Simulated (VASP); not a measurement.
## What goes wrong when the gap of MoSe2 is computed with a bad input

Some runs for the gap of MoSe2 get a fault in the input on purpose. Which of them show, and how? The starting structure is a measured crystal structure from the Crystallography Open Database. The atoms were first relaxed with LDA in that cell, in a run that isn't shown, and the relaxed structure is the one below.

Main program and level: VASP 6.6.1; Kohn-Sham DFT with plane waves and PAW; LDA.

The database entry behind the starting cell has ideal inner coordinates that were not refined, so it need not match the best structure at ambient conditions.

## Step 1: Set-up

It takes space group P6_3/mmc (No. 194, hexagonal). Conventional cell: a = 3.288 Å, b = 3.288 Å, c = 12.900 Å, α = 90.00°, β = 90.00°, γ = 120.00°. Nearest to Mo lie 6 Se at 2.51 Å. Se has 3 Mo at 2.51 Å nearest. Farther neighbours and most contacts between anions are not listed.

As a file:

```xyz
6
Lattice="3.2880 0.0000 0.0000 -1.6440 2.8475 0.0000 0.0000 0.0000 12.9000" Properties=species:S:1:pos:R:3 pbc="T T T"
Mo    1.6440    0.9492    9.6750
Mo    0.0000    1.8983    3.2250
Se    1.6440    0.9492    4.8742
Se    0.0000    1.8983   11.3242
Se    1.6440    0.9492    1.5758
Se    0.0000    1.8983    8.0258
```

## Step 2: Reference bands

INCAR reads:

```
SYSTEM = MoSe2
PREC = Accurate
ENCUT = 350
EDIFF = 1E-06
NELM = 100
ISMEAR = 0
SIGMA = 0.03
LREAL = .FALSE.
ALGO = Normal
GGA = CA
NBANDS = 42
LASPH = .TRUE.
LORBIT = 11
LWAVE = .FALSE.
LCHARG = .FALSE.
KPAR = 8
```

POSCAR reads:

```
MoSe2
1.0
    3.2880000000      0.0000000000      0.0000000000
   -1.6440000000      2.8474915276      0.0000000000
    0.0000000000      0.0000000000     12.9000000000
Mo Se
2 4
Direct
    0.6666666667      0.3333333333      0.7500000000
    0.3333333333      0.6666666667      0.2500000000
    0.6666666667      0.3333333333      0.3778426354
    0.3333333333      0.6666666667      0.8778426354
    0.6666666667      0.3333333333      0.1221573646
    0.3333333333      0.6666666667      0.6221573646
```

KPOINTS reads:

```
Automatic mesh
0
Gamma
8 8 2
0 0 0
```

KPOINTS_OPT reads:

```
Line mode
8
Line-mode
Reciprocal
  0.00000000   0.00000000   0.00000000 GAMMA
  0.50000000   0.00000000   0.00000000 M

  0.50000000   0.00000000   0.00000000 M
  0.33333333   0.33333333   0.00000000 K

  0.33333333   0.33333333   0.00000000 K
  0.00000000   0.00000000   0.00000000 GAMMA

  0.00000000   0.00000000   0.00000000 GAMMA
  0.00000000   0.00000000   0.50000000 A

  0.00000000   0.00000000   0.50000000 A
  0.50000000   0.00000000   0.50000000 L

  0.50000000   0.00000000   0.50000000 L
  0.33333333   0.33333333   0.50000000 H

  0.33333333   0.33333333   0.50000000 H
  0.00000000   0.00000000   0.50000000 A

  0.50000000   0.00000000   0.50000000 L
  0.50000000   0.00000000   0.00000000 M

  0.33333333   0.33333333   0.00000000 K
  0.33333333   0.33333333   0.50000000 H
```

The projector-augmented-wave data sets are Mo_sv and Se (LDA family, release 64).

Run with:

```sh
$ mpirun -np 8 vasp_std
```

The log of the run:

```text
[banner, memory and clock lines left out]
running    8 mpi-ranks, on    1 nodes
 distrk:  each k-point on    1 cores,    8 groups
 distr:  one band on    1 cores,    1 groups

 POSCAR found type information on POSCAR MoSe
 POSCAR found :  2 types and       6 ions
|                                                                             |
|           W    W    AA    RRRRR   N    N  II  N    N   GGGG   !!!           |
|           W    W   A  A   R    R  NN   N  II  NN   N  G    G  !!!           |
|           W    W  A    A  R    R  N N  N  II  N N  N  G       !!!           |
|           W WW W  AAAAAA  RRRRR   N  N N  II  N  N N  G  GGG   !            |
|           WW  WW  A    A  R   R   N   NN  II  N   NN  G    G                |
|           W    W  A    A  R    R  N    N  II  N    N   GGGG   !!!           |
|                                                                             |
|     For optimal performance we recommend to set                             |
|       NCORE = 2 up to number-of-cores-per-socket                            |
|     NCORE specifies how many cores store one orbital (NPAR=cpu/NCORE).      |
|     This setting can greatly improve the performance of VASP for DFT.       |
|     The default, NCORE=1 might be grossly inefficient on modern             |
|     multi-core architectures or massively parallel machines. Do your        |
|     Unfortunately you need to use the default for GW and RPA                |
|     calculations (for HF NCORE is supported but not extensively tested      |
|     yet).                                                                   |
|                                                                             |

 LDA part: xc-table for (Slater(with rela. corr.)+CA(PZ))
 , standard interpolation
 POSCAR, INCAR and KPOINTS ok, starting setup
 FFT: planning ... GRIDC
 FFT: planning ... GRID_SOFT
 FFT: planning ... GRID
 WAVECAR not read
 entering main loop
       N       E                     dE             d eps       ncg     rms          rms(c)
DAV:   1     0.348504590572E+03    0.34850E+03   -0.22727E+04  1896   0.849E+02
DAV:   2    -0.298491677677E+02   -0.37835E+03   -0.36127E+03  1982   0.274E+02
DAV:   3    -0.471298919930E+02   -0.17281E+02   -0.17026E+02  2012   0.537E+01
DAV:   4    -0.473215819250E+02   -0.19169E+00   -0.19146E+00  1992   0.579E+00
DAV:   5    -0.473229552009E+02   -0.13733E-02   -0.13730E-02  1958   0.511E-01    0.265E+01
DAV:   6    -0.459616334174E+02    0.13613E+01   -0.61310E+00  1812   0.161E+01    0.714E+00
DAV:   7    -0.455878819892E+02    0.37375E+00   -0.35918E+00  1718   0.114E+01    0.713E+00
DAV:   8    -0.452420735418E+02    0.34581E+00   -0.49122E-01  1772   0.477E+00    0.144E+00
DAV:   9    -0.452410677200E+02    0.10058E-02   -0.64742E-02  1972   0.968E-01    0.678E-01
DAV:  10    -0.452385692074E+02    0.24985E-02   -0.84998E-03  1852   0.551E-01    0.859E-02
DAV:  11    -0.452385798253E+02   -0.10618E-04   -0.61827E-04  1896   0.106E-01    0.415E-02
DAV:  12    -0.452385771722E+02    0.26531E-05   -0.44257E-05  1898   0.248E-02    0.306E-02
DAV:  13    -0.452385761044E+02    0.10678E-05   -0.37605E-05  1846   0.332E-02    0.244E-02
DAV:  14    -0.452385750913E+02    0.10131E-05   -0.49097E-06  1632   0.131E-02    0.196E-03
DAV:  15    -0.452385751435E+02   -0.52142E-07   -0.22159E-07   928   0.192E-03
   1 F= -.45238575E+02 E0= -.45238575E+02  d E =-.129812E-24
 Start KPOINTS_OPT (optional k-point list driver)
k-point batch [1-20\72]
       N       E                     dE             ncg
DAV:   1    -0.289847284562E+04   -0.27882E+05     1928
DAV:   2    -0.101864905886E+05   -0.72880E+04     1936
DAV:   3    -0.105028309993E+05   -0.31634E+03     2002
DAV:   4    -0.105060694303E+05   -0.32384E+01     1944
DAV:   5    -0.105060925587E+05   -0.23128E-01     1946
DAV:   6    -0.105060928532E+05   -0.29450E-03     1984
DAV:   7    -0.105060928583E+05   -0.50937E-05     1746
DAV:   8    -0.105060928585E+05   -0.18933E-06     1448
[...]
k-point batch [61-72\72]
       N       E                     dE             ncg
DAV:   1     0.550645153328E+04   -0.21915E+05     1152
DAV:   2     0.124344524578E+04   -0.42630E+04     1134
DAV:   3     0.105506682490E+04   -0.18838E+03     1200
DAV:   4     0.105311327001E+04   -0.19536E+01     1086
DAV:   5     0.105310025660E+04   -0.13013E-01     1184
DAV:   6     0.105310010227E+04   -0.15433E-03     1126
DAV:   7     0.105310009988E+04   -0.23898E-05     1044
DAV:   8     0.105310009978E+04   -0.93388E-07      774
```

It took 26 s on 8 MPI ranks of AMD EPYC 7R43, shared host; peak memory 1.5 GiB.

Lines that name or quote the potential files are left out of all logs, and their timing lines are given in words.

From OUTCAR (step 2):

```text
ion  position               nearest neighbor table
   1  0.667  0.333  0.750-   4 2.51   6 2.51   4 2.51   6 2.51   4 2.51   6 2.51
   2  0.333  0.667  0.250-   3 2.51   5 2.51   3 2.51   5 2.51   3 2.51   5 2.51
   3  0.667  0.333  0.378-   2 2.51   2 2.51   2 2.51
   4  0.333  0.667  0.878-   1 2.51   1 2.51   1 2.51
   5  0.667  0.333  0.122-   2 2.51   2 2.51   2 2.51
   6  0.333  0.667  0.622-   1 2.51   1 2.51   1 2.51

  LATTYP: Found a hexagonal cell.
 ALAT       =     3.2880000000
 C/A-ratio  =     3.9233576642

 Subroutine GETGRP returns: Found 24 space group operations
 (whereof 12 operations were pure point group operations)

The static configuration has the point symmetry D_3d.
 The point group associated with its full space group is D_6h.

 Found     20 irreducible k-points:

   k-points           NKPTS =     20   k-points in BZ     NKDIM =     20   number of bands    NBANDS=     42

   dimension x,y,z NGX =    20 NGY =   20 NGZ =   80
   dimension x,y,z NGXF=    40 NGYF=   40 NGZF=  160

   ENCUT  =  350.0 eV  25.72 Ry    5.07 a.u.   5.02  5.02 19.68*2*pi/ulx,y,z

   NELECT =      52.0000    total number of electrons

 k-points in reciprocal lattice and weights: Automatic mesh
   0.00000000  0.00000000  0.00000000       0.008
   0.12500000  0.00000000  0.00000000       0.047
   0.25000000  0.00000000  0.00000000       0.047
   0.37500000  0.00000000  0.00000000       0.047
   0.50000000  0.00000000  0.00000000       0.023
   0.12500000  0.12500000  0.00000000       0.047
   0.25000000  0.12500000  0.00000000       0.094
   0.37500000  0.12500000  0.00000000       0.094
   0.25000000  0.25000000  0.00000000       0.047
[...]
0.25000000  0.25000000  0.50000000       0.047
   0.37500000  0.25000000  0.50000000       0.047

 average (electrostatic) potential at core
       1 -75.4491       2 -75.4491       3 -58.0813       4 -58.0813       5 -58.0813
       6 -58.0813

 E-fermi :   6.7069

 k-point     1 :       0.0000    0.0000    0.0000
  band No.  band energies     occupation
    ...
     22       4.8760      2.00000
     23       4.8760      2.00000
     24       5.3607      2.00000
     25       5.7038      2.00000
     26       6.4982      2.00000
     27       8.9364      0.00000
     28       8.9364      0.00000
     29       9.0000      0.00000
     30       9.0000      0.00000
     31       9.1484      0.00000
    ...

 k-point     2 :       0.1250    0.0000    0.0000
  band No.  band energies     occupation
    ...
     22       4.5488      2.00000
     23       4.8718      2.00000
     24       5.3931      2.00000
     25       5.8610      2.00000
     26       6.1167      2.00000
     27       8.4170      0.00000
     28       8.4946      0.00000
     29       8.6572      0.00000
     30       8.7680      0.00000
     31       8.8088      0.00000
    ...

 k-point     3 :       0.2500    0.0000    0.0000
  band No.  band energies     occupation
    ...
     22       4.5556      2.00000
     23       4.6310      2.00000
     24       5.1607      2.00000
     25       5.1993      2.00000
     26       5.2907      2.00000
     27       7.6265      0.00000
     28       8.2395      0.00000
     29       8.4097      0.00000
     30       8.4868      0.00000
     31       8.5066      0.00000
    ...

  Total       -2.2633529     -2.2633529     -0.8612565      0.0000000     -0.0000000      0.0000000
  in kB      -30.0247152    -30.0247152    -11.4250766      0.0000000     -0.0000000      0.0000000
  external PRESSURE =     -23.8248357 kB  Pullay stress =       0.0000000 kB

  energy-cutoff  :      350.00
  volume of cell :      120.78
      direct lattice vectors                 reciprocal lattice vectors
     3.288000000  0.000000000  0.000000000     0.304136253  0.175593148  0.000000000
    -1.644000000  2.847491528  0.000000000     0.000000000  0.351186295  0.000000000
     0.000000000  0.000000000 12.900000000     0.000000000  0.000000000  0.077519380

 POSITION                                       TOTAL-FORCE (eV/Angst)
 -----------------------------------------------------------------------------------
      1.64400      0.94916      9.67500        -0.000000     -0.000000      0.000000
     -0.00000      1.89833      3.22500         0.000000      0.000000      0.000000
      1.64400      0.94916      4.87417         0.000000     -0.000000     -0.000316
     -0.00000      1.89833     11.32417         0.000000      0.000000     -0.000316
      1.64400      0.94916      1.57583         0.000000     -0.000000      0.000316
     -0.00000      1.89833      8.02583        -0.000000      0.000000      0.000316
 -----------------------------------------------------------------------------------
    total drift:                               -0.000000      0.000000     -0.000000

  FREE ENERGIE OF THE ION-ELECTRON SYSTEM (eV)
  ---------------------------------------------------
  free  energy   TOTEN  =       -45.2385751435 eV

  energy  without entropy=      -45.2385751435  energy(sigma->0) =      -45.23857514

 total charge
# of ion       s       p       d       tot
------------------------------------------
    1        2.282   6.192   3.988  12.462
    2        2.282   6.192   3.988  12.462
    3        1.483   2.333   0.067   3.882
    4        1.483   2.333   0.067   3.882
    5        1.483   2.333   0.067   3.882
    6        1.483   2.333   0.067   3.882
--------------------------------------------------
tot         10.493  21.715   8.244  40.452

[... 3 further parts left out ...]
```

Spin-orbit coupling is off here; it would split degenerate levels. At this level the cell is under a tension of 2.4 GPa, so at these settings it is away from equilibrium.

The reference gap is 0.769 eV.

## Step 3: Bands with a cutoff far too low

A slip made on purpose: a cutoff far too low. Against step 2 the input has ENCUT = 110 (also changed: NELM).

INCAR, as its differences from that of step 2:

```diff
@@ -2,5 +2,5 @@
 PREC = Accurate
-ENCUT = 350
+ENCUT = 110
 EDIFF = 1E-06
-NELM = 100
+NELM = 60
 ISMEAR = 0
```

POSCAR is that of step 2.

KPOINTS is that of step 2.

KPOINTS_OPT is that of step 2.

Run with:

```sh
$ mpirun -np 8 vasp_std
```

The log of the run:

```text
[banner, memory and clock lines left out]
running    8 mpi-ranks, on    1 nodes
[...]
[... a notice as in an earlier step ...]

 LDA part: xc-table for (Slater(with rela. corr.)+CA(PZ))
 , standard interpolation
 POSCAR, INCAR and KPOINTS ok, starting setup
[...]
entering main loop
       N       E                     dE             d eps       ncg     rms          rms(c)
DAV:   1     0.138503182308E+03    0.13850E+03   -0.12343E+04  2186   0.350E+02
DAV:   2    -0.178787184707E+02   -0.15638E+03   -0.15207E+03  1996   0.146E+02
DAV:   3    -0.215652707581E+02   -0.36866E+01   -0.36669E+01  2064   0.217E+01
DAV:   4    -0.215785729408E+02   -0.13302E-01   -0.13294E-01  1980   0.123E+00
[...]
DAV:  14     0.543520389202E+01   -0.35385E-05   -0.93760E-06  1802   0.117E-02    0.436E-02
DAV:  15     0.543520797434E+01    0.40823E-05   -0.23793E-06  1430   0.673E-03    0.265E-03
DAV:  16     0.543520891697E+01    0.94262E-06   -0.45019E-07   892   0.328E-03
   1 F= 0.54352089E+01 E0= 0.54352089E+01  d E =-.239087E-24
 Start KPOINTS_OPT (optional k-point list driver)
k-point batch [1-20\72]
       N       E                     dE             ncg
DAV:   1    -0.715652784572E+04   -0.21281E+05     2300
DAV:   2    -0.104364055574E+05   -0.32799E+04     2024
DAV:   3    -0.105132310259E+05   -0.76825E+02     1984
DAV:   4    -0.105135314314E+05   -0.30041E+00     1982
DAV:   5    -0.105135331473E+05   -0.17159E-02     1956
DAV:   6    -0.105135331664E+05   -0.19100E-04     1780
DAV:   7    -0.105135331667E+05   -0.28253E-06     1464
[...]
k-point batch [61-72\72]
       N       E                     dE             ncg
DAV:   1    -0.163114633400E+03   -0.15776E+05     1344
DAV:   2    -0.211743789167E+04   -0.19543E+04     1206
DAV:   3    -0.216415408633E+04   -0.46716E+02     1168
DAV:   4    -0.216432159269E+04   -0.16751E+00     1142
DAV:   5    -0.216432242744E+04   -0.83475E-03     1164
DAV:   6    -0.216432243603E+04   -0.85928E-05     1004
DAV:   7    -0.216432243615E+04   -0.12363E-06      866
```

The job ended after 11 s (8 MPI ranks; peak memory 0.81 GiB).

From OUTCAR (step 3):

```text
  Total     -368.0773097   -368.0773097   -367.7917776     -0.0000000      0.0000000      0.0000000
  in kB    -4882.7632669  -4882.7632667  -4878.9755138     -0.0000000      0.0000000      0.0000000
  external PRESSURE =   -4881.5006825 kB  Pullay stress =       0.0000000 kB

 POSITION                                       TOTAL-FORCE (eV/Angst)
 -----------------------------------------------------------------------------------
      1.64400      0.94916      9.67500        -0.000000      0.000000      0.000000
     -0.00000      1.89833      3.22500         0.000000     -0.000000      0.000000
      1.64400      0.94916      4.87417         0.000000      0.000000      0.767701
     -0.00000      1.89833     11.32417        -0.000000      0.000000      0.767701
      1.64400      0.94916      1.57583         0.000000     -0.000000     -0.767701
     -0.00000      1.89833      8.02583        -0.000000     -0.000000     -0.767701
 -----------------------------------------------------------------------------------
    total drift:                               -0.000000      0.000000     -0.000000

  FREE ENERGIE OF THE ION-ELECTRON SYSTEM (eV)
  ---------------------------------------------------
  free  energy   TOTEN  =         5.4352089170 eV

  energy  without entropy=        5.4352089170  energy(sigma->0) =        5.43520892

[... 1 part as in an earlier step ...]

[... 2 further parts left out ...]
[key lines of the parts left out:]
E-fermi :   6.7030
```

With a cutoff far too low the gap is 0.330 eV, -0.438 eV from the reference.

## Step 4: Bands with a wide metal-type smearing

A slip made on purpose: a wide metal-type smearing. Against step 2 the input has ISMEAR = 1 and SIGMA = 1 (also changed: NELM).

INCAR, as its differences from that of step 3:

```diff
@@ -2,7 +2,7 @@
 PREC = Accurate
-ENCUT = 110
+ENCUT = 350
 EDIFF = 1E-06
 NELM = 60
-ISMEAR = 0
-SIGMA = 0.03
+ISMEAR = 1
+SIGMA = 1
 LREAL = .FALSE.
```

POSCAR is that of step 3.

KPOINTS is that of step 3.

KPOINTS_OPT is that of step 3.

Run with:

```sh
$ mpirun -np 8 vasp_std
```

The log of the run:

```text
[... set-up lines as in an earlier step ...]
 entering main loop
       N       E                     dE             d eps       ncg     rms          rms(c)
DAV:   1     0.348458045567E+03    0.34846E+03   -0.22727E+04  1896   0.849E+02
DAV:   2    -0.296691361085E+02   -0.37813E+03   -0.36148E+03  1982   0.274E+02
DAV:   3    -0.469491017557E+02   -0.17280E+02   -0.17032E+02  2012   0.537E+01
DAV:   4    -0.471403546944E+02   -0.19125E+00   -0.19102E+00  1992   0.578E+00
[...]
DAV:  12    -0.450278927447E+02    0.17202E-05   -0.38886E-05  1888   0.230E-02    0.288E-02
DAV:  13    -0.450278915730E+02    0.11717E-05   -0.36579E-05  1846   0.327E-02    0.231E-02
DAV:  14    -0.450278908499E+02    0.72306E-06   -0.44866E-06  1640   0.124E-02
   1 F= -.45027891E+02 E0= -.45243407E+02  d E =0.646549E+00
 Start KPOINTS_OPT (optional k-point list driver)
k-point batch [1-20\72]
       N       E                     dE             ncg
DAV:   1    -0.290806143162E+04   -0.27891E+05     1928
DAV:   2    -0.101964684678E+05   -0.72884E+04     1936
DAV:   3    -0.105127538082E+05   -0.31629E+03     2002
DAV:   4    -0.105159917460E+05   -0.32379E+01     1944
DAV:   5    -0.105160148795E+05   -0.23133E-01     1946
DAV:   6    -0.105160151741E+05   -0.29465E-03     1984
DAV:   7    -0.105160151792E+05   -0.50977E-05     1746
DAV:   8    -0.105160151794E+05   -0.18747E-06     1448
[...]
k-point batch [61-72\72]
       N       E                     dE             ncg
DAV:   1     0.550091481289E+04   -0.21921E+05     1152
DAV:   2     0.123756647380E+04   -0.42633E+04     1134
DAV:   3     0.104920477736E+04   -0.18836E+03     1200
DAV:   4     0.104725098801E+04   -0.19538E+01     1086
DAV:   5     0.104723797040E+04   -0.13018E-01     1184
DAV:   6     0.104723781615E+04   -0.15426E-03     1118
DAV:   7     0.104723781361E+04   -0.25365E-05     1044
DAV:   8     0.104723781351E+04   -0.10021E-06      782
```

The job ended after 38 s (8 MPI ranks; peak memory 1.5 GiB; 4.8 min of CPU time).

Parts of OUTCAR (step 4):

```text
  Total       -2.9411864     -2.9411864     -1.2172717      0.0000000      0.0000000      0.0000000
  in kB      -39.0165775    -39.0165775    -16.1478292      0.0000000      0.0000000      0.0000000
  external PRESSURE =     -31.3936614 kB  Pullay stress =       0.0000000 kB

 POSITION                                       TOTAL-FORCE (eV/Angst)
 -----------------------------------------------------------------------------------
      1.64400      0.94916      9.67500         0.000000     -0.000000      0.000000
     -0.00000      1.89833      3.22500        -0.000000      0.000000      0.000000
      1.64400      0.94916      4.87417        -0.000000     -0.000000     -0.037635
     -0.00000      1.89833     11.32417         0.000000      0.000000     -0.037635
      1.64400      0.94916      1.57583        -0.000000      0.000000      0.037635
     -0.00000      1.89833      8.02583         0.000000      0.000000      0.037635
 -----------------------------------------------------------------------------------
    total drift:                               -0.000000      0.000000     -0.000000

  FREE ENERGIE OF THE ION-ELECTRON SYSTEM (eV)
  ---------------------------------------------------
  free  energy   TOTEN  =       -45.0278908499 eV

  energy  without entropy=      -45.6744402651  energy(sigma->0) =      -45.24340732

[... 2 parts as in an earlier step ...]

[... 1 further part left out ...]
[key lines of the parts left out:]
E-fermi :   6.9989
```

With a wide metal-type smearing the gap is 0.768 eV, -0.001 eV from the reference.

[end of part 1 of 2]

[Lines on the potential files, build, host, timing and source positions are cut from VASP's logs without a mark.]

[Logs are printed without paths, hosts, clocks, repeated set-up lines and the standing remarks that a program may print on its own settings, such as how far it seeks lower states.]

[Hosts, paths, dates, database ids (printed as entryN), source tags and the programs' standing remarks are cut or masked in the printed files.]
